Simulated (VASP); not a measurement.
# Rb2NaYF6 (Fm-3m) in VASP: notebook

Rb2NaYF6 is run at these levels: r2SCAN; tasks: single point.

Program: VASP 6.6.1. These are calculated values, not measurements. Logs are shortened: lines on timing, memory, paths and dates and some standing lists are left out, and cuts for length are marked.

**1. The cell of the first run**

Symmetry: Fm-3m, No. 225, cubic system. Conventional cell: a = 8.827 Å, b = 8.827 Å, c = 8.827 Å, α = 90.00°, β = 90.00°, γ = 90.00°. Rb (site symmetry -43m) has 12 F at 3.12 Å and 4 Na at 3.82 Å and 4 Y at 3.82 Å within 4.1 Å. Within 3.0 Å of Na (site symmetry m-3m) lie 6 F at 2.25 Å. Y (site symmetry m-3m) has 6 F at 2.16 Å within 2.9 Å. Within 2.9 Å of F (site symmetry 4mm) lie 1 Y at 2.16 Å and 1 Na at 2.25 Å.

**2. Single point, r2SCAN**

POSCAR reads:

```
Rb2NaYF6
1.0
    0.0000000000      4.4134360100      4.4134360100
    4.4134360100      0.0000000000      4.4134360100
    4.4134360100      4.4134360100      0.0000000000
Rb Na Y F
2 1 1 6
Direct
    0.2500000000      0.2500000000      0.2500000000
    0.7500000000      0.7500000000      0.7500000000
    0.5000000000      0.5000000000      0.5000000000
    0.0000000000      0.0000000000      0.0000000000
    0.7552421700      0.2447578300      0.2447578300
    0.2447578300      0.7552421700      0.2447578300
    0.2447578300      0.7552421700      0.7552421700
    0.7552421700      0.2447578300      0.7552421700
    0.2447578300      0.2447578300      0.7552421700
    0.7552421700      0.7552421700      0.2447578300
```

INCAR.step1 reads:

```
PREC = Accurate
ENCUT = 520
ISMEAR = -1
SIGMA = 0.02
LREAL = False
LASPH = True
NELM = 60
NBANDS = 50
GGA = PE
ALGO = Normal
EDIFF = 1E-4
LWAVE = True
LCHARG = False
```

INCAR.step2 reads:

```
PREC = Accurate
ENCUT = 520
EDIFF = 1E-7
ISMEAR = -1
SIGMA = 0.02
LREAL = False
LASPH = True
NELM = 60
ALGO = Normal
ISIF = 2
LWAVE = False
LCHARG = False
METAGGA = R2SCAN
LMIXTAU = True
NBANDS = 50
ISTART = 1
```

KPOINTS reads:

```
Automatic mesh
0
Gamma
  6 6 6
```

Potentials or basis: VASP PAW PBE potentials, release 64 (Rb_sv, Na_pv, Y_sv, F).

The run is started by

```sh
$ cat potpaw_PBE.64/Rb_sv/POTCAR potpaw_PBE.64/Na_pv/POTCAR potpaw_PBE.64/Y_sv/POTCAR potpaw_PBE.64/F/POTCAR > POTCAR
$ cp INCAR.step1 INCAR
$ mpirun -np 1 vasp_std > vasp.out
$ cp INCAR.step2 INCAR
$ mpirun -np 1 vasp_std > vasp.out
```

OUTCAR:

```text
PREC = Accurate
   ENCUT = 520
   EDIFF = 1E-7
   ISMEAR = -1
   LREAL = False
   LASPH = True
   NELM = 60
   ISIF = 2
   METAGGA = R2SCAN
   ISTART = 1

 ion  position               nearest neighbor table
   1  0.250  0.250  0.250-   5 3.12   8 3.12  10 3.12   6 3.12   7 3.12  10 3.12   7 3.12   8 3.12
                             9 3.12   5 3.12   6 3.12   9 3.12   3 3.82   4 3.82   4 3.82   4 3.82
   2  0.750  0.750  0.750-   7 3.12   8 3.12  10 3.12   5 3.12   6 3.12  10 3.12   5 3.12   8 3.12
                             9 3.12   6 3.12   7 3.12   9 3.12   4 3.82   3 3.82   3 3.82   4 3.82
   3  0.500  0.500  0.500-   5 2.25   6 2.25   7 2.25   8 2.25   9 2.25  10 2.25   1 3.82   1 3.82
                             1 3.82   2 3.82   1 3.82   2 3.82   2 3.82   2 3.82
   4  0.000  0.000  0.000-   5 2.16   6 2.16   7 2.16   8 2.16   9 2.16  10 2.16   2 3.82   2 3.82
                             1 3.82   2 3.82   2 3.82   1 3.82   1 3.82   1 3.82
   5  0.755  0.245  0.245-   4 2.16   3 2.25   1 3.12   2 3.12   2 3.12   1 3.12
   6  0.245  0.755  0.245-   4 2.16   3 2.25   1 3.12   2 3.12   2 3.12   1 3.12
   7  0.245  0.755  0.755-   4 2.16   3 2.25   2 3.12   2 3.12   1 3.12   1 3.12
   8  0.755  0.245  0.755-   4 2.16   3 2.25   2 3.12   2 3.12   1 3.12   1 3.12
   9  0.245  0.245  0.755-   4 2.16   3 2.25   1 3.12   2 3.12   2 3.12   1 3.12
  10  0.755  0.755  0.245-   4 2.16   3 2.25   2 3.12   2 3.12   1 3.12   1 3.12

  LATTYP: Found a face centered cubic cell.
 ALAT       =     8.8268720200

  Lattice vectors:

 A1 = (   0.0000000000,   4.4134360100,   4.4134360100)
 A2 = (   4.4134360100,   0.0000000000,   4.4134360100)
 A3 = (   4.4134360100,   4.4134360100,   0.0000000000)

Analysis of symmetry for initial positions (statically):
=====================================================================
 Subroutine PRICEL returns:
 Original cell was already a primitive cell.

 Routine SETGRP: Setting up the symmetry group for a
 face centered cubic supercell.

 Subroutine GETGRP returns: Found 48 space group operations
 (whereof 48 operations were pure point group operations)
 out of a pool of 48 trial point group operations.

The static configuration has the point symmetry O_h .

Analysis of symmetry for dynamics (positions and initial velocities):
=====================================================================
 Subroutine PRICEL returns:
 Original cell was already a primitive cell.

 Routine SETGRP: Setting up the symmetry group for a
 face centered cubic supercell.

 Subroutine GETGRP returns: Found 48 space group operations
 (whereof 48 operations were pure point group operations)
 out of a pool of 48 trial point group operations.

[... 119 lines left out ...]
   NUPDOWN=      -1.0000    fix difference up-down
   EMIN   =  10.00;   EMAX   =-10.00  energy-range for DOS
   EFERMI =   0.00;   METHOD = LEGACY
   ISMEAR =    -1;   SIGMA  =   0.02  broadening in eV -4-tet -1-fermi 0-gaus
   EFERMI_NEDOS =   21; number of points for ismear=-14 and -15
   IALGO  =     38    algorithm
   IMIX   =      4    mixing-type and parameters
     AMIX     =   0.40;   BMIX     =  1.00
     AMIX_MAG =   1.60;   BMIX_MAG =  1.00
  volume/ion in A,a.u.               =      17.19       116.03
  Fermi-wavevector in a.u.,A,eV,Ry     =   1.257920  2.377123 21.529336  1.582362
  Thomas-Fermi vector in A             =   2.391555
   LORBIT       =      0    0 simple, 1 ext, 2 COOP (PROOUT), +10 PAW based schemes
   METAGGA = R2SCAN    functional components
   LHFCALC =     F    Hartree Fock is set to
   AEXX    =    0.0000 exact exchange contribution
   IVDW    =     0    specifies the selected vdW correction
   LEPSILON=     F    determine dielectric tensor
   LRPA    =     F    only Hartree local field effects (RPA)
 non-spin polarized calculation
  energy-cutoff  :      520.00
  volume of cell :      171.93
 maximum number of plane-waves:      4656
 NGX is ok and might be reduce to    48
   NGX = 23   NGY = 23   NGZ = 23

 number of electron      78.0000005 magnetization

 Free energy of the ion-electron system (eV)
  ---------------------------------------------------
  ext. energy  EPLUGINS =         0.00000000
  ---------------------------------------------------
  free energy    TOTEN  =      -106.19686528 eV

  energy without entropy =     -106.19686528  energy(sigma->0) =     -106.19686528

 E-fermi :  -2.6621     XC(G=0):  -9.3390

 val. band max:       -3.1221539306   @ k =   0.0000   0.0000   0.0000
 cond. band min:       4.4759005540   @ k =   0.0000   0.0000   0.0000
 fundamental gap:      7.5980544845
 Fermi energy:        -2.6621287336

 k-point     1 :       0.0000    0.0000    0.0000
  band No.  band energies     occupation
      1     -42.0336      2.00000
      2     -26.4698      2.00000
      3     -26.4230      2.00000
      4     -24.2151      2.00000
      5     -24.2151      2.00000
      6     -24.2151      2.00000
[... 837 lines left out ...]
     49       9.1749      0.00000
     50       9.4177      0.00000

------------------------ aborting loop because EDIFF is reached ----------------------------------------

  FORCE on cell =-STRESS in cart. coord.  units (eV):
  Direction    XX          YY          ZZ          XY          YZ          ZX
  --------------------------------------------------------------------------------------
  -------------------------------------------------------------------------------------
  Total       -0.1376646     -0.1376646     -0.1376646     -0.0000000     -0.0000000      0.0000000
  in kB       -1.2828392     -1.2828392     -1.2828392     -0.0000000     -0.0000000      0.0000000
  external PRESSURE =      -1.2828392 kB  Pullay stress =       0.0000000 kB

 VOLUME and BASIS-vectors are now :
 -----------------------------------------------------------------------------
  energy-cutoff  :      520.00
  volume of cell :      171.93
      direct lattice vectors                 reciprocal lattice vectors
     0.000000000  4.413436010  4.413436010    -0.113290416  0.113290416  0.113290416
     4.413436010  0.000000000  4.413436010     0.113290416 -0.113290416  0.113290416
     4.413436010  4.413436010  0.000000000     0.113290416  0.113290416 -0.113290416

 POSITION                                       TOTAL-FORCE (eV/Angst)
 -----------------------------------------------------------------------------------
      2.20672      2.20672      2.20672         0.000000      0.000000      0.000000
      6.62015      6.62015      6.62015         0.000000      0.000000      0.000000
      4.41344      4.41344      4.41344         0.000000     -0.000000      0.000000
      0.00000      0.00000      0.00000         0.000000     -0.000000      0.000000
      2.16045      4.41344      4.41344         0.023662     -0.000000      0.000000
      4.41344      2.16045      4.41344         0.000000      0.023662      0.000000
      6.66643      4.41344      4.41344        -0.023662     -0.000000      0.000000
      4.41344      6.66643      4.41344         0.000000     -0.023662      0.000000
      4.41344      4.41344      2.16045         0.000000     -0.000000      0.023662
      4.41344      4.41344      6.66643         0.000000     -0.000000     -0.023662
 -----------------------------------------------------------------------------------
    total drift:                               -0.000000     -0.000000      0.000000

  FREE ENERGIE OF THE ION-ELECTRON SYSTEM (eV)
  ---------------------------------------------------
  free  energy   TOTEN  =      -106.1968652846 eV

  energy  without entropy=     -106.1968652846  energy(sigma->0) =     -106.19686528
```

OSZICAR.step1:

```text
N       E                     dE             d eps       ncg     rms          rms(c)
DAV:   1     0.709828918991E+03    0.70983E+03   -0.41234E+04  1600   0.158E+03
DAV:   2     0.479191589103E+01   -0.70504E+03   -0.67614E+03  1872   0.395E+02
DAV:   3    -0.569941799830E+02   -0.61786E+02   -0.61309E+02  1976   0.127E+02
DAV:   4    -0.603426642649E+02   -0.33485E+01   -0.33397E+01  2768   0.233E+01
DAV:   5    -0.603993300686E+02   -0.56666E-01   -0.56634E-01  1960   0.275E+00    0.388E+01
DAV:   6    -0.537633637911E+02    0.66360E+01   -0.26485E+01  2002   0.265E+01    0.323E+01
DAV:   7    -0.537626773808E+02    0.68641E-03   -0.23909E+00  2232   0.658E+00    0.212E+01
DAV:   8    -0.537543015073E+02    0.83759E-02   -0.43531E-01  1896   0.410E+00    0.366E+00
DAV:   9    -0.537355525161E+02    0.18749E-01   -0.12356E-01  2240   0.191E+00    0.483E-01
DAV:  10    -0.537363217523E+02   -0.76924E-03   -0.93744E-03  2260   0.619E-01    0.153E-01
DAV:  11    -0.537366599039E+02   -0.33815E-03   -0.15899E-03  2072   0.196E-01    0.218E-01
DAV:  12    -0.537366770399E+02   -0.17136E-04   -0.74948E-05  1504   0.553E-02
   1 F= -.53736677E+02 E0= -.53736677E+02  d E =-.238778E-13
```

It took 9.3 min on 1 thread of Intel Xeon Platinum 8488C (Sapphire Rapids), shared host; peak memory 0.46 GiB.

Results:

| Property | Result |
| --- | --- |
| Free energy | -106.1969 eV |
| Pressure | -0.1 GPa |
| Largest force | 0.024 eV/Å |
| Band gap on the k mesh | 7.60 eV |

Forces in eV/Å, atoms in the order of the input:
```
Rb   0.000  0.000  0.000
Rb   0.000  0.000  0.000
Na   0.000  0.000  0.000
Y    0.000  0.000  0.000
F    0.024  0.000  0.000
F    0.000  0.024  0.000
F   -0.024  0.000  0.000
F    0.000 -0.024  0.000
F    0.000  0.000  0.024
F    0.000  0.000 -0.024
```

Caveat: the PAW data sets were made with another functional, which shifts forces and pressure a little.

**3. Single point, r2SCAN**

POSCAR is that of step 2.

INCAR.step1 reads:

```
SYSTEM = Rb2NaYF6
ALGO = Normal
EDIFF = 1E-4
ENCUT = 520
GGA = PE
ISMEAR = -1
LASPH = .TRUE.
LCHARG = .FALSE.
LREAL = .FALSE.
LWAVE = .TRUE.
NBANDS = 50
NELM = 80
PREC = Accurate
SIGMA = 0.02
```

INCAR.step2 reads:

```
SYSTEM = Rb2NaYF6
ALGO = Normal
EDIFF = 1E-6
ENCUT = 520
ISIF = 2
ISMEAR = -1
ISTART = 1
LASPH = .TRUE.
LCHARG = .FALSE.
LMIXTAU = .TRUE.
LREAL = .FALSE.
LWAVE = .FALSE.
METAGGA = R2SCAN
NBANDS = 50
NELM = 80
PREC = Accurate
SIGMA = 0.02
```

KPOINTS reads:

```
k-points
0
G
  6 6 6
  0 0 0
```

Potentials or basis: VASP PAW PBE potentials, release 64 (Rb_sv, Na_pv, Y_sv, F).

The run is started by

```sh
$ cat potpaw_PBE.64/Rb_sv/POTCAR potpaw_PBE.64/Na_pv/POTCAR potpaw_PBE.64/Y_sv/POTCAR potpaw_PBE.64/F/POTCAR > POTCAR
$ cp INCAR.step1 INCAR
$ mpirun -np 1 vasp_std > vasp.out
$ cp INCAR.step2 INCAR
$ mpirun -np 1 vasp_std > vasp.out
```

OUTCAR:

```text
SYSTEM = Rb2NaYF6
   EDIFF = 1E-6
   ENCUT = 520
   ISIF = 2
   ISMEAR = -1
   ISTART = 1
   LASPH = .TRUE.
   LREAL = .FALSE.
   METAGGA = R2SCAN
   NELM = 80
   PREC = Accurate

 ion  position               nearest neighbor table
   1  0.250  0.250  0.250-   5 3.12   8 3.12  10 3.12   6 3.12   7 3.12  10 3.12   7 3.12   8 3.12
                             9 3.12   5 3.12   6 3.12   9 3.12   3 3.82   4 3.82   4 3.82   4 3.82
   2  0.750  0.750  0.750-   7 3.12   8 3.12  10 3.12   5 3.12   6 3.12  10 3.12   5 3.12   8 3.12
                             9 3.12   6 3.12   7 3.12   9 3.12   4 3.82   3 3.82   3 3.82   4 3.82
   3  0.500  0.500  0.500-   5 2.25   6 2.25   7 2.25   8 2.25   9 2.25  10 2.25   1 3.82   1 3.82
                             1 3.82   2 3.82   1 3.82   2 3.82   2 3.82   2 3.82
   4  0.000  0.000  0.000-   5 2.16   6 2.16   7 2.16   8 2.16   9 2.16  10 2.16   2 3.82   2 3.82
                             1 3.82   2 3.82   2 3.82   1 3.82   1 3.82   1 3.82
   5  0.755  0.245  0.245-   4 2.16   3 2.25   1 3.12   2 3.12   2 3.12   1 3.12
   6  0.245  0.755  0.245-   4 2.16   3 2.25   1 3.12   2 3.12   2 3.12   1 3.12
   7  0.245  0.755  0.755-   4 2.16   3 2.25   2 3.12   2 3.12   1 3.12   1 3.12
   8  0.755  0.245  0.755-   4 2.16   3 2.25   2 3.12   2 3.12   1 3.12   1 3.12
[... 1046 lines left out ...]
     50       9.4176      0.00000

------------------------ aborting loop because EDIFF is reached ----------------------------------------

  FORCE on cell =-STRESS in cart. coord.  units (eV):
  Direction    XX          YY          ZZ          XY          YZ          ZX
  --------------------------------------------------------------------------------------
  -------------------------------------------------------------------------------------
  Total       -0.1303333     -0.1303333     -0.1303333     -0.0000000      0.0000000      0.0000000
  in kB       -1.2145225     -1.2145225     -1.2145225     -0.0000000      0.0000000      0.0000000
  external PRESSURE =      -1.2145225 kB  Pullay stress =       0.0000000 kB

 VOLUME and BASIS-vectors are now :
 -----------------------------------------------------------------------------
  energy-cutoff  :      520.00
  volume of cell :      171.93
      direct lattice vectors                 reciprocal lattice vectors
     0.000000000  4.413436010  4.413436010    -0.113290416  0.113290416  0.113290416
     4.413436010  0.000000000  4.413436010     0.113290416 -0.113290416  0.113290416
     4.413436010  4.413436010  0.000000000     0.113290416  0.113290416 -0.113290416

 POSITION                                       TOTAL-FORCE (eV/Angst)
 -----------------------------------------------------------------------------------
      2.20672      2.20672      2.20672        -0.000000     -0.000000     -0.000000
      6.62015      6.62015      6.62015         0.000000      0.000000     -0.000000
      4.41344      4.41344      4.41344        -0.000000      0.000000     -0.000000
      0.00000      0.00000      0.00000        -0.000000      0.000000     -0.000000
      2.16045      4.41344      4.41344         0.023659      0.000000     -0.000000
      4.41344      2.16045      4.41344        -0.000000      0.023659     -0.000000
      6.66643      4.41344      4.41344        -0.023659      0.000000     -0.000000
      4.41344      6.66643      4.41344        -0.000000     -0.023659     -0.000000
      4.41344      4.41344      2.16045        -0.000000      0.000000      0.023659
      4.41344      4.41344      6.66643        -0.000000      0.000000     -0.023659
 -----------------------------------------------------------------------------------
    total drift:                               -0.000000     -0.000000      0.000000

  FREE ENERGIE OF THE ION-ELECTRON SYSTEM (eV)
  ---------------------------------------------------
  free  energy   TOTEN  =      -106.1968652557 eV

  energy  without entropy=     -106.1968652557  energy(sigma->0) =     -106.19686526
```

OUTCAR.step1:

```text
SYSTEM = Rb2NaYF6
   EDIFF = 1E-4
   ENCUT = 520
   GGA = PE
   ISMEAR = -1
   LASPH = .TRUE.
   LREAL = .FALSE.
   NELM = 80
[... 1091 lines left out ...]
      4.41344      6.66643      4.41344        -0.000000     -0.006936      0.000000
      4.41344      4.41344      2.16045        -0.000000      0.000000      0.006936
      4.41344      4.41344      6.66643        -0.000000      0.000000     -0.006936
 -----------------------------------------------------------------------------------
    total drift:                               -0.000000     -0.000000      0.000000

  FREE ENERGIE OF THE ION-ELECTRON SYSTEM (eV)
  ---------------------------------------------------
  free  energy   TOTEN  =       -53.7366770399 eV

  energy  without entropy=      -53.7366770399  energy(sigma->0) =      -53.73667704
```

OSZICAR.step1:

```text
N       E                     dE             d eps       ncg     rms          rms(c)
DAV:   1     0.709828918991E+03    0.70983E+03   -0.41234E+04  1600   0.158E+03
DAV:   2     0.479191589103E+01   -0.70504E+03   -0.67614E+03  1872   0.395E+02
DAV:   3    -0.569941799830E+02   -0.61786E+02   -0.61309E+02  1976   0.127E+02
DAV:   4    -0.603426642649E+02   -0.33485E+01   -0.33397E+01  2768   0.233E+01
DAV:   5    -0.603993300686E+02   -0.56666E-01   -0.56634E-01  1960   0.275E+00    0.388E+01
DAV:   6    -0.537633637911E+02    0.66360E+01   -0.26485E+01  2002   0.265E+01    0.323E+01
DAV:   7    -0.537626773808E+02    0.68641E-03   -0.23909E+00  2232   0.658E+00    0.212E+01
DAV:   8    -0.537543015073E+02    0.83759E-02   -0.43531E-01  1896   0.410E+00    0.366E+00
DAV:   9    -0.537355525161E+02    0.18749E-01   -0.12356E-01  2240   0.191E+00    0.483E-01
DAV:  10    -0.537363217523E+02   -0.76924E-03   -0.93744E-03  2260   0.619E-01    0.153E-01
DAV:  11    -0.537366599039E+02   -0.33815E-03   -0.15899E-03  2072   0.196E-01    0.218E-01
DAV:  12    -0.537366770399E+02   -0.17136E-04   -0.74948E-05  1504   0.553E-02
   1 F= -.53736677E+02 E0= -.53736677E+02  d E =-.238778E-13
```

Run time: 8 min. Hardware: 1 thread of Intel Xeon Platinum 8488C (Sapphire Rapids), shared host; peak memory 0.45 GiB.

What came out:

```yaml
Free_energy: -106.1969 eV
Pressure: -0.1 GPa
Largest_force: 0.024 eV/Å
Band_gap_on_the_k_mesh: 7.60 eV
```

Forces on the atoms (eV/Å):
```
Rb   0.000  0.000  0.000
Rb   0.000  0.000  0.000
Na   0.000  0.000  0.000
Y    0.000  0.000  0.000
F    0.024  0.000  0.000
F    0.000  0.024  0.000
F   -0.024  0.000  0.000
F    0.000 -0.024  0.000
F    0.000  0.000  0.024
F    0.000  0.000 -0.024
```

Caveat: the PAW data sets were made with another functional, which shifts forces and pressure a little. A k mesh can miss the band edges.

(Part 1 of 2 ends here.)
